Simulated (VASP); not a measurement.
# KMgH3 in VASP: notebook

KMgH3 is run at these levels: r2SCAN; tasks: single point.

All numbers are computed with VASP 6.6.1; they aren't measurements. Logs are shortened: lines on timing, memory, paths and dates and some standing lists are left out, and cuts for length are marked.

## (1) The cell of the first run

It takes space group P4/mmm (No. 123, tetragonal). The conventional cell has a = 3.864 Å, b = 3.864 Å, c = 3.703 Å, α = 90.00°, β = 90.00°, γ = 90.00°. Within 3.5 Å of K (site symmetry 4/mmm) lie 12 H at 2.68 to 2.73 Å and 8 Mg at 3.30 Å. Within 2.5 Å of Mg (site symmetry 4/mmm) lie 6 H at 1.85 to 1.93 Å. Within 2.8 Å of H (site symmetry mmm) lie 2 Mg at 1.93 Å and 4 K at 2.68 Å and 8 H at 2.68 to 2.73 Å. H (site symmetry 4/mmm) has 2 Mg at 1.85 Å within 2.5 Å.

## (2) Single point, r2SCAN (strain -0.040 along x and y, -0.080 along z)

File POSCAR:

```
KMgH3
1.0
    3.8640000000      0.0000000000      0.0000000000
    0.0000000000      3.8640000000      0.0000000000
    0.0000000000      0.0000000000      3.7030000000
K Mg H
1 1 3
Direct
    0.0000000000      0.0000000000      0.0000000000
    0.5000000000      0.5000000000      0.5000000000
    0.0000000000      0.5000000000      0.5000000000
    0.5000000000      0.0000000000      0.5000000000
    0.5000000000      0.5000000000      0.0000000000
```

File INCAR.step1:

```
SYSTEM = KMgH3
PREC     = Accurate       ! precision mode
ENCUT    = 520            ! plane-wave cutoff, eV
ISMEAR   = 0              ! smearing method
SIGMA    = 0.05           ! smearing width, eV
LREAL    = .False.        ! projectors in reciprocal space
LASPH    = .True.         ! aspherical terms in the spheres
NELM     = 80             ! most SCF steps
NBANDS   = 15             ! bands
GGA      = PE             ! functional
ALGO     = Normal         ! electronic algorithm
EDIFF    = 1E-4           ! SCF threshold, eV
LWAVE    = .True.         ! write WAVECAR
LCHARG   = .False.        ! write CHGCAR
```

File INCAR.step2:

```
SYSTEM = KMgH3
PREC     = Accurate       ! precision mode
ENCUT    = 520            ! plane-wave cutoff, eV
EDIFF    = 1E-7           ! SCF threshold, eV
ISMEAR   = 0              ! smearing method
SIGMA    = 0.05           ! smearing width, eV
LREAL    = .False.        ! projectors in reciprocal space
LASPH    = .True.         ! aspherical terms in the spheres
NELM     = 80             ! most SCF steps
ALGO     = Normal         ! electronic algorithm
ISIF     = 2              ! what is computed and relaxed
LWAVE    = .False.        ! write WAVECAR
LCHARG   = .True.         ! write CHGCAR
METAGGA  = R2SCAN         ! meta-GGA
LMIXTAU  = .True.       
LELF     = .True.         ! ELF
LVHAR    = .True.       
NBANDS   = 15             ! bands
ISTART   = 1
```

File KPOINTS:

```
Automatic mesh
0
Gamma
  6 6 6
  0 0 0
```

Potentials or basis: VASP PAW PBE potentials, release 64 (K_sv, Mg, H).

Started as:

```console
$ cat potpaw_PBE.64/K_sv/POTCAR potpaw_PBE.64/Mg/POTCAR potpaw_PBE.64/H/POTCAR > POTCAR
$ cp INCAR.step1 INCAR
$ mpirun -np 1 vasp_std > vasp.out
$ cp INCAR.step2 INCAR
$ mpirun -np 1 vasp_std > vasp.out
```

OUTCAR:

```text
SYSTEM = KMgH3
   PREC = Accurate
   ENCUT = 520
   EDIFF = 1E-7
   ISMEAR = 0
   LREAL = .False.
   LASPH = .True.
   NELM = 80
   ISIF = 2
   METAGGA = R2SCAN
   ISTART = 1

 ion  position               nearest neighbor table
   1  0.000  0.000  0.000-   2 3.30   2 3.30   2 3.30   2 3.30   2 3.30   2 3.30   2 3.30   2 3.30

   2  0.500  0.500  0.500-   5 1.85   5 1.85   3 1.93   4 1.93   4 1.93   3 1.93   1 3.30   1 3.30
                             1 3.30   1 3.30   1 3.30   1 3.30   1 3.30   1 3.30
   3  0.000  0.500  0.500-   2 1.93   2 1.93
   4  0.500  0.000  0.500-   2 1.93   2 1.93
   5  0.500  0.500  0.000-   2 1.85   2 1.85

  LATTYP: Found a simple tetragonal cell.
 ALAT       =     3.8640000000
 C/A-ratio  =     0.9583333333

  Lattice vectors:

 A1 = (   3.8640000000,   0.0000000000,   0.0000000000)
 A2 = (   0.0000000000,   3.8640000000,   0.0000000000)
 A3 = (   0.0000000000,   0.0000000000,   3.7030000000)

Analysis of symmetry for initial positions (statically):
=====================================================================
 Subroutine PRICEL returns:
 Original cell was already a primitive cell.

 Routine SETGRP: Setting up the symmetry group for a
 simple tetragonal supercell.

 Subroutine GETGRP returns: Found 16 space group operations
 (whereof 16 operations were pure point group operations)
 out of a pool of 16 trial point group operations.

The static configuration has the point symmetry D_4h.

Analysis of symmetry for dynamics (positions and initial velocities):
=====================================================================
 Subroutine PRICEL returns:
 Original cell was already a primitive cell.

 Routine SETGRP: Setting up the symmetry group for a
 simple tetragonal supercell.

 Subroutine GETGRP returns: Found 16 space group operations
 (whereof 16 operations were pure point group operations)
 out of a pool of 16 trial point group operations.

The dynamic configuration has the point symmetry D_4h.

 Subroutine INISYM returns: Found 16 space group operations
 (whereof 16 operations are pure point group operations),
 and found     1 'primitive' translations

----------------------------------------------------------------------------------------

                                     Primitive cell

  volume of cell :      55.2876

  direct lattice vectors                    reciprocal lattice vectors
     3.864000000  0.000000000  0.000000000     0.258799172  0.000000000  0.000000000
     0.000000000  3.864000000  0.000000000     0.000000000  0.258799172  0.000000000
     0.000000000  0.000000000  3.703000000     0.000000000  0.000000000  0.270051310

  length of vectors
     3.864000000  3.864000000  3.703000000     0.258799172  0.258799172  0.270051310

  position of ions in fractional coordinates (direct lattice)
     0.000000000  0.000000000  0.000000000
     0.500000000  0.500000000  0.500000000
     0.000000000  0.500000000  0.500000000
     0.500000000  0.000000000  0.500000000
     0.500000000  0.500000000  0.000000000

  ion indices of the primitive-cell ions
   primitive index   ion index
                 1           1
                 2           2
                 3           3
                 4           4
                 5           5

----------------------------------------------------------------------------------------

 KPOINTS: Automatic mesh

Automatic generation of k-mesh.
 Grid dimensions read from file:
 generate k-points for:    6    6    6

 Generating k-lattice:

  Cartesian coordinates                     Fractional coordinates (reciprocal lattice)
     0.043133195  0.000000000  0.000000000     0.166666667  0.000000000  0.000000000
     0.000000000  0.043133195  0.000000000     0.000000000  0.166666667  0.000000000
     0.000000000  0.000000000  0.045008552     0.000000000  0.000000000  0.166666667

  Length of vectors
     0.043133195  0.043133195  0.045008552

  Shift w.r.t. Gamma in fractional coordinates (k-lattice)
     0.000000000  0.000000000  0.000000000

 Subroutine IBZKPT returns following result:
 ===========================================

 Found     40 irreducible k-points:

 Following reciprocal coordinates:
            Coordinates               Weight
  0.000000  0.000000  0.000000      1.000000
  0.166667  0.000000  0.000000      4.000000
  0.333333  0.000000  0.000000      4.000000
  0.500000  0.000000  0.000000      2.000000
  0.166667  0.166667  0.000000      4.000000
  0.333333  0.166667  0.000000      8.000000
[... 16 lines left out ...]
  0.333333  0.000000  0.333333      8.000000
  0.500000  0.000000  0.333333      4.000000
 [... further k-points ...]
   k-points           NKPTS =     40   k-points in BZ     NKDIM =     40   number of bands    NBANDS=     15
   number of dos      NEDOS =    301   number of ions     NIONS =      5
   total plane-waves  NPLWV =  25200
   dimension x,y,z NGX =    30 NGY =   30 NGZ =   28
   dimension x,y,z NGXF=    60 NGYF=   60 NGZF=   56
   ions per type =               1   1   3
   NGX,Y,Z   is equivalent  to a cutoff of  12.91, 12.91, 12.57 a.u.
   NGXF,Y,Z  is equivalent  to a cutoff of  25.81, 25.81, 25.14 a.u.
 SYSTEM =  KMgH3
   PREC   = accura    normal or accurate (medium, high low for compatibility)
   ISTART =      1    job   : 0-new  1-cont  2-samecut
   ICHARG =      0    charge: 1-file 2-atom 10-const
   ISPIN  =      1    spin polarized calculation?
   LNONCOLLINEAR =      F non collinear calculations
   LSORBIT =      F    spin-orbit coupling
   LASPH  =      T    aspherical Exc in radial PAW
   ENCUT  =  520.0 eV  38.22 Ry    6.18 a.u.   7.18  7.18  6.89*2*pi/ulx,y,z
   NELM   =     80;   NELMIN=  2; NELMDL=  0     # of ELM steps
   EDIFF  = 0.1E-06   stopping-criterion for ELM
   LREAL  =      F    real-space projection
   EDIFFG = 0.1E-05   stopping-criterion for IOM
   NSW    =      0    number of steps for IOM
   IBRION =     -1    ionic relax: 0-MD 1-quasi-New 2-CG
   NFREE  =      0    steps in history (QN), initial steepest desc. (CG)
   ISIF   =      2    stress and relaxation
   ISYM   =      2    0-nonsym 1-usesym 2-fastsym
   POTIM  = 0.5000    time-step for ionic-motion
   TEBEG  =    0.0;   TEEND  =   0.0 temperature during run
   PSTRESS=    0.0 pullay stress
   NELECT =      14.0000    total number of electrons
   NUPDOWN=      -1.0000    fix difference up-down
   EMIN   =  10.00;   EMAX   =-10.00  energy-range for DOS
   EFERMI =   0.00;   METHOD = LEGACY
   ISMEAR =     0;   SIGMA  =   0.05  broadening in eV -4-tet -1-fermi 0-gaus
   EFERMI_NEDOS =   21; number of points for ismear=-14 and -15
   IALGO  =     38    algorithm
   IMIX   =      4    mixing-type and parameters
     AMIX     =   0.40;   BMIX     =  1.00
     AMIX_MAG =   1.60;   BMIX_MAG =  1.00
  volume/ion in A,a.u.               =      11.06        74.62
  Fermi-wavevector in a.u.,A,eV,Ry     =   1.035718  1.957223 14.595130  1.072712
  Thomas-Fermi vector in A             =   2.170075
   LORBIT       =      0    0 simple, 1 ext, 2 COOP (PROOUT), +10 PAW based schemes
   METAGGA = R2SCAN    functional components
   LHFCALC =     F    Hartree Fock is set to
   AEXX    =    0.0000 exact exchange contribution
   IVDW    =     0    specifies the selected vdW correction
   LEPSILON=     F    determine dielectric tensor
   LRPA    =     F    only Hartree local field effects (RPA)
 non-spin polarized calculation
 Gauss-broadening in eV      SIGMA  =   0.05
  energy-cutoff  :      520.00
  volume of cell :       55.29
 maximum number of plane-waves:      1512
 NGX is ok and might be reduce to    30
   NGX = 15   NGY = 15   NGZ = 13

 number of electron      14.0000002 magnetization

 Free energy of the ion-electron system (eV)
  ---------------------------------------------------
  ext. energy  EPLUGINS =         0.00000000
  ---------------------------------------------------
  free energy    TOTEN  =       -22.15340361 eV

  energy without entropy =      -22.15340361  energy(sigma->0) =      -22.15340361

 E-fermi :   0.4454     XC(G=0):  -9.3527

 val. band max:        0.1091010555   @ k =   0.5000   0.0000   0.0000
 cond. band min:       3.8409822812   @ k =   0.5000   0.5000   0.5000
 fundamental gap:      3.7318812257
 Fermi energy:         0.4453674229

 k-point     1 :       0.0000    0.0000    0.0000
  band No.  band energies     occupation
      1     -29.8392      2.00000
      2     -12.5281      2.00000
      3     -12.5281      2.00000
      4     -12.4756      2.00000
      5      -5.9236      2.00000
      6      -0.5620      2.00000
      7      -0.3642      2.00000
      8       7.0456      0.00000
      9       7.0456      0.00000
     10       7.7954      0.00000
     11       9.0696      0.00000
     12       9.6839      0.00000
     13      10.1967      0.00000
     14      10.5460      0.00000
     15      10.5460      0.00000

 k-point     2 :       0.1667    0.0000    0.0000
  band No.  band energies     occupation
      1     -29.8340      2.00000
      2     -12.6315      2.00000
      3     -12.5204      2.00000
      4     -12.4685      2.00000
      5      -5.6082      2.00000
      6      -0.9364      2.00000
      7      -0.2941      2.00000
      8       6.8061      0.00000
      9       7.3207      0.00000
     10       7.5318      0.00000
     11       8.3876      0.00000
     12       9.8956      0.00000
     13      10.3477      0.00000
     14      10.6537      0.00000
     15      10.7315      0.00000
[... 365 lines left out ...]
      3     -12.7330      2.00000
      4     -12.4732      2.00000
      5      -3.8782      2.00000
      6      -1.6132      2.00000
      7      -1.3362      2.00000
      8       5.6862      0.00000
      9       7.0183      0.00000
     10       7.0935      0.00000
     11       8.2233      0.00000
     12      10.0468      0.00000
     13      10.7165      0.00000
     14      11.5726      0.00000
     15      11.8694      0.00000

 k-point    24 :       0.5000    0.0000    0.3333
  band No.  band energies     occupation
      1     -29.7961      2.00000
      2     -12.8182      2.00000
      3     -12.7576      2.00000
      4     -12.4659      2.00000
      5      -3.3984      2.00000
      6      -2.0973      2.00000
      7      -1.3589      2.00000
      8       5.1910      0.00000
      9       7.1486      0.00000
     10       7.7142      0.00000
     11       8.0934      0.00000
     12       9.6012      0.00000
     13      10.8097      0.00000
     14      11.1315      0.00000
     15      11.7331      0.00000

 [... further k-points ...]

------------------------ aborting loop because EDIFF is reached ----------------------------------------

  FORCE on cell =-STRESS in cart. coord.  units (eV):
  Direction    XX          YY          ZZ          XY          YZ          ZX
  --------------------------------------------------------------------------------------
  -------------------------------------------------------------------------------------
  Total        1.9123981      1.9123981      3.1370128      0.0000000      0.0000000      0.0000000
  in kB       55.4192888     55.4192888     90.9073362      0.0000000      0.0000000      0.0000000
  external PRESSURE =      67.2486379 kB  Pullay stress =       0.0000000 kB

 VOLUME and BASIS-vectors are now :
 -----------------------------------------------------------------------------
  energy-cutoff  :      520.00
  volume of cell :       55.29
      direct lattice vectors                 reciprocal lattice vectors
     3.864000000  0.000000000  0.000000000     0.258799172  0.000000000  0.000000000
     0.000000000  3.864000000  0.000000000     0.000000000  0.258799172  0.000000000
     0.000000000  0.000000000  3.703000000     0.000000000  0.000000000  0.270051310

 POSITION                                       TOTAL-FORCE (eV/Angst)
 -----------------------------------------------------------------------------------
      0.00000      0.00000      0.00000         0.000000      0.000000      0.000000
      1.93200      1.93200      1.85150         0.000000      0.000000      0.000000
      0.00000      1.93200      1.85150         0.000000      0.000000      0.000000
      1.93200      0.00000      1.85150         0.000000      0.000000      0.000000
      1.93200      1.93200      0.00000         0.000000      0.000000      0.000000
 -----------------------------------------------------------------------------------
    total drift:                                0.000000      0.000000     -0.000000

  FREE ENERGIE OF THE ION-ELECTRON SYSTEM (eV)
  ---------------------------------------------------
  free  energy   TOTEN  =       -22.1534036134 eV

  energy  without entropy=      -22.1534036134  energy(sigma->0) =      -22.15340361
```

It took 1.7 min on 1 thread of Intel Xeon (Emerald Rapids), shared host; peak memory 0.19 GiB.

What came out:

```yaml
Free_energy: -22.1534 eV
Pressure: 6.7 GPa
Band_gap_on_the_k_mesh: 3.73 eV (least direct gap 6.04 eV)
```

Caveat: the cell differs from its parent crystal (strain -0.040 along x and y, -0.080 along z); the cell stands under pressure; the PAW data sets were made with another functional, which shifts forces and pressure a little. A k mesh can miss the band edges.

[end of part 1 of 2]
